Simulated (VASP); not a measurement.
# Li27O14 (a cell with a defect) in VASP: notebook

Li27O14 (a cell with a defect) is run at these levels: PBE0; tasks: single point.

All numbers are computed with VASP 6.6.1; they aren't measurements. Logs are shortened: lines on timing, memory, paths and dates and some standing lists are left out, and cuts for length are marked.

## 1. The cell of the first run

The cell holds a defect, 82 atoms: a = 9.712 Å, b = 9.712 Å, c = 9.712 Å, α = 60.00°, β = 60.00°, γ = 60.00°.

## 2. Single point, PBE0

POSCAR

```
Li27O14
1.0
    0.0000000000      6.8671892579      6.8671892579
    6.8671892579      0.0000000000      6.8671892579
    6.8671892579      6.8671892579      0.0000000000
Li O
54 28
Direct
    0.2502682419      0.2499420693      0.2499698110
    0.0827175601      0.0838021594      0.0838256077
    0.2511867026      0.2501290987      0.5827475011
    0.0828109505      0.0837505466      0.4164805030
    0.2502668286      0.2499469660      0.9166058410
    0.0898988701      0.0656183247      0.7554333458
    0.2511293567      0.5827720383      0.2501217889
    0.0828608761      0.4164653151      0.0837450149
    0.2510252911      0.5828574421      0.5828783894
    0.0836556628      0.4165748054      0.4166008878
    0.2446963765      0.6009038646      0.9103529586
    0.0836439667      0.4165798339      0.7499798537
    0.2502589948      0.9165714605      0.2499850744
    0.0895763881      0.7554101569      0.0656561985
    0.2444528917      0.9103044154      0.6009359559
    0.0836377221      0.7499437154      0.4166150926
    0.2440750822      0.9107308009      0.9110778116
    0.0890289461      0.7559123933      0.7561994822
    0.5831898360      0.2496062767      0.2496825300
    0.4169558402      0.0832611623      0.0832916083
    0.5832831291      0.2495087484      0.5843489627
    0.4173808621      0.0837067844      0.4165075285
    0.5836455206      0.2499512411      0.9165941177
    0.4173910088      0.0837032263      0.7491980898
    0.5833415851      0.5843112576      0.2495409573
    0.4174249015      0.4164544567      0.0837783988
    0.5837601922      0.5828146603      0.5828470388
    0.4159018823      0.4170165587      0.4170005702
    0.5837734623      0.5827675840      0.9174616785
    0.4175062980      0.4164075694      0.7490532296
    0.5836419606      0.9165667325      0.2499785367
    0.4174496486      0.7491035431      0.0837795976
    0.5837903201      0.9174876894      0.5827599638
    0.4175173902      0.7490178261      0.4164325225
    0.5836300345      0.9165815420      0.9166110267
    0.3993151738      0.7561006491      0.7558856900
    0.9180094396      0.2496114624      0.2496142062
    0.7500673783      0.0838315978      0.0838688748
    0.9164561545      0.2500825669      0.5828081259
    0.7506830371      0.0822089575      0.4169166192
    0.9165225880      0.2500361668      0.9173665166
    0.7501516699      0.0837249091      0.7491500466
    0.9164071725      0.5827182826      0.2501515709
    0.7506478897      0.4168782932      0.0822421996
    0.9169547919      0.5832643816      0.5832958294
    0.7505899299      0.4169300736      0.4170241687
    0.9164199452      0.5827056568      0.9175333818
    0.7502740121      0.4165839205      0.7499838997
    0.9165263156      0.9173371602      0.2500706331
    0.7501888618      0.7491821795      0.0837097355
    0.9164601339      0.9174470697      0.5827739080
    0.7502714340      0.7499577148      0.4166111055
    0.9345954471      0.9111091735      0.9108239673
    0.7502691982      0.7499582027      0.7499860521
   -0.0187251230      0.0189238882      0.0189579328
    0.0009285111     -0.0007236142      0.3332932608
   -0.0187028340      0.0189196953      0.6476272789
    0.0009327013      0.3332547633     -0.0006860481
    0.0009444515      0.3332490934      0.3332903008
   -0.0004816519      0.3356760381      0.6657935037
   -0.0186934491      0.6475875941      0.0189564144
   -0.0005061422      0.6657637970      0.3357053060
   -0.0005432390      0.6658101871      0.6658615199
    0.3343893302      0.0007253728      0.0007814717
    0.3344271909      0.0006969062      0.3308813173
    0.3526056617      0.0189377337      0.6476295244
    0.3344469160      0.3308501786      0.0007297841
    0.3329747776      0.3332655171      0.3332896422
    0.3329754158      0.3332709256      0.6672739910
    0.3526124155      0.6476065073      0.0189604406
    0.3329753760      0.6672392782      0.3333031180
    0.3526361249      0.6476029973      0.6476288354
    0.6645466405      0.0007593395      0.0007662938
    0.6669446006     -0.0007172880      0.3333007427
    0.6669466933     -0.0007116350      0.6672774605
    0.6669507652      0.3332722423     -0.0006886790
    0.6669552765      0.3332607208      0.3332947909
    0.6669682364      0.3332590587      0.6672704628
    0.6669552301      0.6672456412     -0.0006812580
    0.6669674240      0.6672381411      0.3332879739
    0.6693644156      0.6658203557      0.6658312978
    0.1669550325      0.8332635682      0.8332935962
```

INCAR.step1

```
SYSTEM = Li27O14
ALGO = Normal
EDIFF = 1E-5
ENCUT = 520
GGA = PE
ISIF = 2
ISMEAR = -1
LASPH = .True.
LREAL = Auto
LUSENCCL = .False.
LWAVE = .True.
NBANDS = 212
NELECT = 332.0
NELM = 100
PREC = Accurate
SIGMA = 0.01
```

INCAR.step2

```
SYSTEM = Li27O14
AEXX = 0.25
ALGO = Normal
EDIFF = 1E-6
ENCUT = 520
GGA = PE
ISIF = 2
ISMEAR = -1
ISTART = 1
LASPH = .True.
LCHARG = .True.
LELF = .True.
LHFCALC = .True.
LREAL = Auto
LUSENCCL = .False.
LVHAR = .True.
LWAVE = .False.
NBANDS = 212
NELECT = 332.0
NELM = 100
PREC = Accurate
PRECFOCK = Fast
SIGMA = 0.01
```

KPOINTS

```
k-points
0
Gamma
  1 1 1
  0 0 0
```

Potentials or basis: VASP PAW PBE potentials, release 64 (Li_sv, O).

The run is started by

```console
cat potpaw_PBE.64/Li_sv/POTCAR potpaw_PBE.64/O/POTCAR > POTCAR
cp INCAR.step1 INCAR
mpirun -np 1 vasp_gam > vasp.out
cp INCAR.step2 INCAR
mpirun -np 1 vasp_gam > vasp.out
```

OUTCAR:

```text
SYSTEM = Li27O14
   AEXX = 0.25
   EDIFF = 1E-6
   ENCUT = 520
   GGA = PE
   ISIF = 2
   ISMEAR = -1
   ISTART = 1
   LASPH = .True.
   LHFCALC = .True.
   LREAL = Auto
   NELECT = 332.0
   NELM = 100
   PREC = Accurate
   PRECFOCK = Fast

 ion  position               nearest neighbor table
   1  0.250  0.250  0.250-  67 1.98  65 1.98  59 1.98  68 1.98  10 2.29  20 2.29   8 2.29   4 2.29
                            22 2.29  26 2.29
   2  0.083  0.084  0.084-  55 1.84  58 1.98  56 1.98  64 2.00  37 2.28  41 2.28  49 2.28   5 2.29
                            13 2.29  17 2.38
   3  0.251  0.250  0.583-  66 1.84  69 1.98  68 1.98  60 2.00  28 2.28  24 2.28  22 2.28  10 2.29
                            12 2.29   6 2.38
   4  0.083  0.084  0.416-  57 1.84  59 1.98  56 1.98  65 2.00  37 2.28  51 2.28  39 2.28   1 2.29
                            13 2.29  15 2.38
   5  0.250  0.250  0.917-  67 1.98  64 1.98  69 1.98  58 1.98  12 2.29  20 2.29  24 2.29   8 2.29
                             2 2.29  30 2.29
   6  0.090  0.066  0.755-  82 1.84  66 2.11  57 2.11  55 2.12  15 2.13  53 2.13  17 2.13  60 2.14
                             3 2.38  39 2.38  41 2.38
   7  0.251  0.583  0.250-  70 1.84  71 1.98  68 1.98  62 2.00  28 2.28  32 2.28  26 2.28  16 2.29
                            10 2.29  14 2.38
   8  0.083  0.416  0.084-  61 1.84  59 1.98  58 1.98  67 2.00  37 2.28  47 2.28  43 2.28   1 2.29
                             5 2.29  11 2.38
   9  0.251  0.583  0.583-  72 1.84  71 1.98  69 1.98  63 1.99  28 2.28  34 2.28  30 2.28  16 2.29
[... 143 lines left out ...]
  81  0.669  0.666  0.666-  45 1.96  54 1.98  52 1.98  48 1.98  27 2.00  29 2.00  33 2.00  36 2.14

  82  0.167  0.833  0.833-   6 1.84  15 1.84  11 1.84  53 1.84  36 1.84  14 1.84  17 1.84  18 1.84

  LATTYP: Found a face centered cubic cell.
 ALAT       =    13.7343785158

  Lattice vectors:

 A1 = (   0.0000000000,   6.8671892579,   6.8671892579)
 A2 = (   6.8671892579,   0.0000000000,   6.8671892579)
 A3 = (   6.8671892579,   6.8671892579,   0.0000000000)

Analysis of symmetry for initial positions (statically):
=====================================================================
 Subroutine PRICEL returns:
 Original cell was already a primitive cell.

 Routine SETGRP: Setting up the symmetry group for a
 face centered cubic supercell.

 Subroutine GETGRP returns: Found  1 space group operations
 (whereof  1 operations were pure point group operations)
 out of a pool of 48 trial point group operations.

The static configuration has the point symmetry C_1 .

Analysis of symmetry for dynamics (positions and initial velocities):
=====================================================================
 Subroutine PRICEL returns:
 Original cell was already a primitive cell.

 Routine SETGRP: Setting up the symmetry group for a
 face centered cubic supercell.

 Subroutine GETGRP returns: Found  1 space group operations
 (whereof  1 operations were pure point group operations)
 out of a pool of 48 trial point group operations.

The dynamic configuration has the point symmetry C_1 .

 Subroutine INISYM returns: Found  1 space group operations
 (whereof  1 operations are pure point group operations),
 and found     1 'primitive' translations

----------------------------------------------------------------------------------------

                                     Primitive cell

  volume of cell :     647.6898

  direct lattice vectors                    reciprocal lattice vectors
[... 197 lines left out ...]
   dimension x,y,z NGXF=   144 NGYF=  144 NGZF=  144
   ions per type =              54  28
   NGX,Y,Z   is equivalent  to a cutoff of  12.33, 12.33, 12.33 a.u.
   NGXF,Y,Z  is equivalent  to a cutoff of  24.65, 24.65, 24.65 a.u.
 SYSTEM =  Li27O14
   PREC   = accura    normal or accurate (medium, high low for compatibility)
   ISTART =      1    job   : 0-new  1-cont  2-samecut
   ICHARG =      0    charge: 1-file 2-atom 10-const
   ISPIN  =      1    spin polarized calculation?
   LNONCOLLINEAR =      F non collinear calculations
   LSORBIT =      F    spin-orbit coupling
   LASPH  =      T    aspherical Exc in radial PAW
   ENCUT  =  520.0 eV  38.22 Ry    6.18 a.u.  18.06 18.06 18.06*2*pi/ulx,y,z
   NELM   =    100;   NELMIN=  2; NELMDL=  0     # of ELM steps
   EDIFF  = 0.1E-05   stopping-criterion for ELM
   LREAL  =      T    real-space projection
   EDIFFG = 0.1E-04   stopping-criterion for IOM
   NSW    =      0    number of steps for IOM
   IBRION =     -1    ionic relax: 0-MD 1-quasi-New 2-CG
   NFREE  =      0    steps in history (QN), initial steepest desc. (CG)
   ISIF   =      2    stress and relaxation
   ISYM   =      3    0-nonsym 1-usesym 2-fastsym
   POTIM  = 0.5000    time-step for ionic-motion
   TEBEG  =    0.0;   TEEND  =   0.0 temperature during run
   PSTRESS=    0.0 pullay stress
   NELECT =     332.0000    total number of electrons
   NUPDOWN=      -1.0000    fix difference up-down
   EMIN   =  10.00;   EMAX   =-10.00  energy-range for DOS
   EFERMI =   0.00;   METHOD = LEGACY
   ISMEAR =    -1;   SIGMA  =   0.01  broadening in eV -4-tet -1-fermi 0-gaus
   EFERMI_NEDOS =   21; number of points for ismear=-14 and -15
   IALGO  =     38    algorithm
   IMIX   =      1    mixing-type and parameters
     AMIX     =   0.40;   BMIX     =  1.00
     AMIX_MAG =   1.60;   BMIX_MAG =  1.00
  volume/ion in A,a.u.               =       7.90        53.30
  Fermi-wavevector in a.u.,A,eV,Ry     =   1.310183  2.475886 23.355469  1.716579
  Thomas-Fermi vector in A             =   2.440730
   LORBIT       =      0    0 simple, 1 ext, 2 COOP (PROOUT), +10 PAW based schemes
   GGA     = PE    functional components
   LHFCALC =     T    Hartree Fock is set to
   PRECFOCK=fast      Normal, Fast or Accurate (Low or Medium for compatibility)
   ENCUT4O =  -1.0   cutoff for four orbital integrals eV
   NKREDX  =     1    reduce k-point grid by
   NKREDY  =     1    reduce k-point grid by
   NKREDZ  =     1    reduce k-point grid by
   AEXX    =    0.2500 exact exchange contribution
   HFSCREEN=    0.0000 screening length (either q_TF or 0.3 A-1)
   HFSCREENC=   0.0000 screening length for correlation (either q_TF or 0.3 A-1)
   ENCUTFOCK=  -1.0 apply spherical cutoff to Coloumb kernel
   IVDW    =     0    specifies the selected vdW correction
   LEPSILON=     F    determine dielectric tensor
   LRPA    =     F    only Hartree local field effects (RPA)
 non-spin polarized calculation
  energy-cutoff  :      520.00
  volume of cell :      647.69
 maximum number of plane-waves:      8739
  NGX = 40; NGY = 40; NGZ = 40

 number of electron     331.9999689 magnetization

 Free energy of the ion-electron system (eV)
  ---------------------------------------------------
  ext. energy  EPLUGINS =         0.00000000
  ---------------------------------------------------
  free energy    TOTEN  =      -476.24455918 eV

  energy without entropy =     -476.24455918  energy(sigma->0) =     -476.24455918

 E-fermi :   1.7824     XC(G=0):  -7.8252

 val. band max:        1.5245403349   @ k =   0.0000   0.0000   0.0000
 cond. band min:       7.6823294556   @ k =   0.0000   0.0000   0.0000
 fundamental gap:      6.1577891207
 Fermi energy:         1.7823888631

 k-point     1 :       0.0000    0.0000    0.0000
  band No.  band energies     occupation
      1     -45.8496      2.00000
      2     -45.7851      2.00000
      3     -45.7851      2.00000
      4     -45.7851      2.00000
      5     -45.7274      2.00000
      6     -45.7274      2.00000
[... 170 lines left out ...]
    177       9.7816      0.00000
    178       9.7816      0.00000
 [bands above 178 left out]

------------------------ aborting loop because EDIFF is reached ----------------------------------------

  FORCE on cell =-STRESS in cart. coord.  units (eV):
  Direction    XX          YY          ZZ          XY          YZ          ZX
  --------------------------------------------------------------------------------------
  -------------------------------------------------------------------------------------
  Total       20.6712092     20.6756654     20.6750877     -0.0387986     -0.0401968     -0.0399952
  in kB       51.1339590     51.1449823     51.1435532     -0.0959754     -0.0994340     -0.0989354
  external PRESSURE =      51.1408315 kB  Pullay stress =       0.0000000 kB

 VOLUME and BASIS-vectors are now :
 -----------------------------------------------------------------------------
  energy-cutoff  :      520.00
  volume of cell :      647.69
      direct lattice vectors                 reciprocal lattice vectors
     0.000000000  6.867189258  6.867189258    -0.072809993  0.072809993  0.072809993
     6.867189258  0.000000000  6.867189258     0.072809993 -0.072809993  0.072809993
     6.867189258  6.867189258  0.000000000     0.072809993  0.072809993 -0.072809993

 POSITION                                       TOTAL-FORCE (eV/Angst)
 -----------------------------------------------------------------------------------
      3.43299      3.43523      3.43504         0.001033      0.002042      0.001841
      1.15113      1.14368      1.14352         0.007645      0.016837      0.017344
      5.71952      5.72678      3.44263         0.016244     -0.015775      0.005734
      3.43518      3.42873      1.14381        -0.015744     -0.011651      0.016296
      8.01094      8.01314      3.43506        -0.000760     -0.000018      0.001527
      5.63832      5.80506      1.06797         0.029903     -0.030301      0.029743
[... 74 lines left out ...]
      9.14470      9.16904      9.16897         0.013051     -0.013943     -0.013702
     11.44456      6.86890      6.86869        -0.000276     -0.000196     -0.000595
 -----------------------------------------------------------------------------------
    total drift:                               -0.005417      0.023863      0.018311

  FREE ENERGIE OF THE ION-ELECTRON SYSTEM (eV)
  ---------------------------------------------------
  free  energy   TOTEN  =      -476.2445591842 eV

  energy  without entropy=     -476.2445591842  energy(sigma->0) =     -476.24455918
```

Run time: 2.3 min. Hardware: 1 × NVIDIA H100 80GB with 1 thread of Intel Xeon Platinum 8481C at 2.70GHz (Sapphire Rapids), shared host; peak memory 1.5 GiB.

Results:

```
Free energy   : -476.2446 eV
Largest force : 0.053 eV/Å
```

Forces in eV/Å, atoms in the order of the input:
```
Li   0.001  0.002  0.002
Li   0.008  0.017  0.017
Li   0.016 -0.016  0.006
Li  -0.016 -0.012  0.016
Li  -0.001  0.000  0.002
Li   0.030 -0.030  0.030
Li   0.016  0.006 -0.016
Li  -0.016  0.017 -0.011
Li  -0.007 -0.016 -0.016
Li  -0.003  0.002  0.001
Li  -0.031  0.031 -0.030
Li  -0.001  0.004  0.002
Li  -0.001  0.002  0.000
Li   0.030  0.030 -0.030
Li  -0.031 -0.030  0.030
Li  -0.001  0.002  0.003
Li   0.030  0.030  0.031
Li  -0.030 -0.029 -0.029
Li  -0.003 -0.003 -0.003
Li  -0.001  0.002  0.001
Li   0.002  0.001 -0.002
Li  -0.016 -0.016  0.006
Li  -0.001  0.002  0.004
Li   0.017  0.017  0.007
Li   0.002 -0.002  0.001
Li  -0.016  0.006 -0.015
Li  -0.007  0.017  0.017
Li   0.004 -0.003 -0.003
Li  -0.016  0.007  0.017
Li  -0.007  0.017 -0.015
Li  -0.001  0.004  0.002
Li   0.016  0.007  0.017
Li  -0.016  0.017  0.007
Li  -0.007 -0.016  0.017
Li  -0.002  0.002  0.002
Li  -0.031  0.030  0.031
Li   0.000  0.001  0.001
Li   0.005 -0.016 -0.016
Li   0.014 -0.010  0.017
Li  -0.001  0.002 -0.002
Li   0.010 -0.014  0.017
Li   0.015 -0.008 -0.015
Li   0.015  0.017 -0.008
Li  -0.001 -0.002  0.001
Li  -0.001  0.002  0.002
Li   0.001  0.001  0.002
Li  -0.017 -0.015 -0.007
Li  -0.001  0.002  0.000
Li   0.009  0.017 -0.014
Li   0.015 -0.015 -0.009
Li  -0.016 -0.008 -0.015
Li  -0.001  0.000  0.001
Li   0.029 -0.029 -0.030
Li   0.001  0.002  0.002
O   -0.044  0.000  0.000
O    0.004 -0.004  0.000
O    0.001  0.044 -0.001
O    0.004 -0.001 -0.004
O    0.001 -0.004 -0.004
O   -0.012  0.012 -0.013
O    0.000 -0.001  0.044
O   -0.012 -0.013  0.012
O    0.012  0.012  0.011
O   -0.012 -0.013 -0.014
O    0.013  0.012 -0.013
O    0.000  0.001 -0.046
O    0.013 -0.013  0.013
O    0.000  0.002  0.002
O   -0.002 -0.001  0.002
O   -0.001 -0.045  0.001
O   -0.002  0.002 -0.001
O    0.045  0.000  0.000
O   -0.012  0.012  0.012
O    0.004 -0.001  0.003
O    0.001 -0.004  0.003
O    0.004  0.002 -0.001
O    0.000  0.000  0.000
O   -0.003 -0.005 -0.001
O    0.001  0.002 -0.004
O   -0.003 -0.001 -0.004
O    0.013 -0.014 -0.014
O    0.000  0.000 -0.001
```

Caveat: the k points lie up to 0.79 Å⁻¹ apart; the cell carries a net charge on a neutralising background, which shifts energy and pressure; the cell is charged against a uniform background, so pressure and absolute levels hang on convention; the cutoff is under 1.25 times the usual one of these potentials, so pressure, stress and relaxed cells hold a basis-set (Pulay) error; the PAW data sets were made with another functional, which shifts forces and pressure a little.

(Continued in part 2 of 2.)
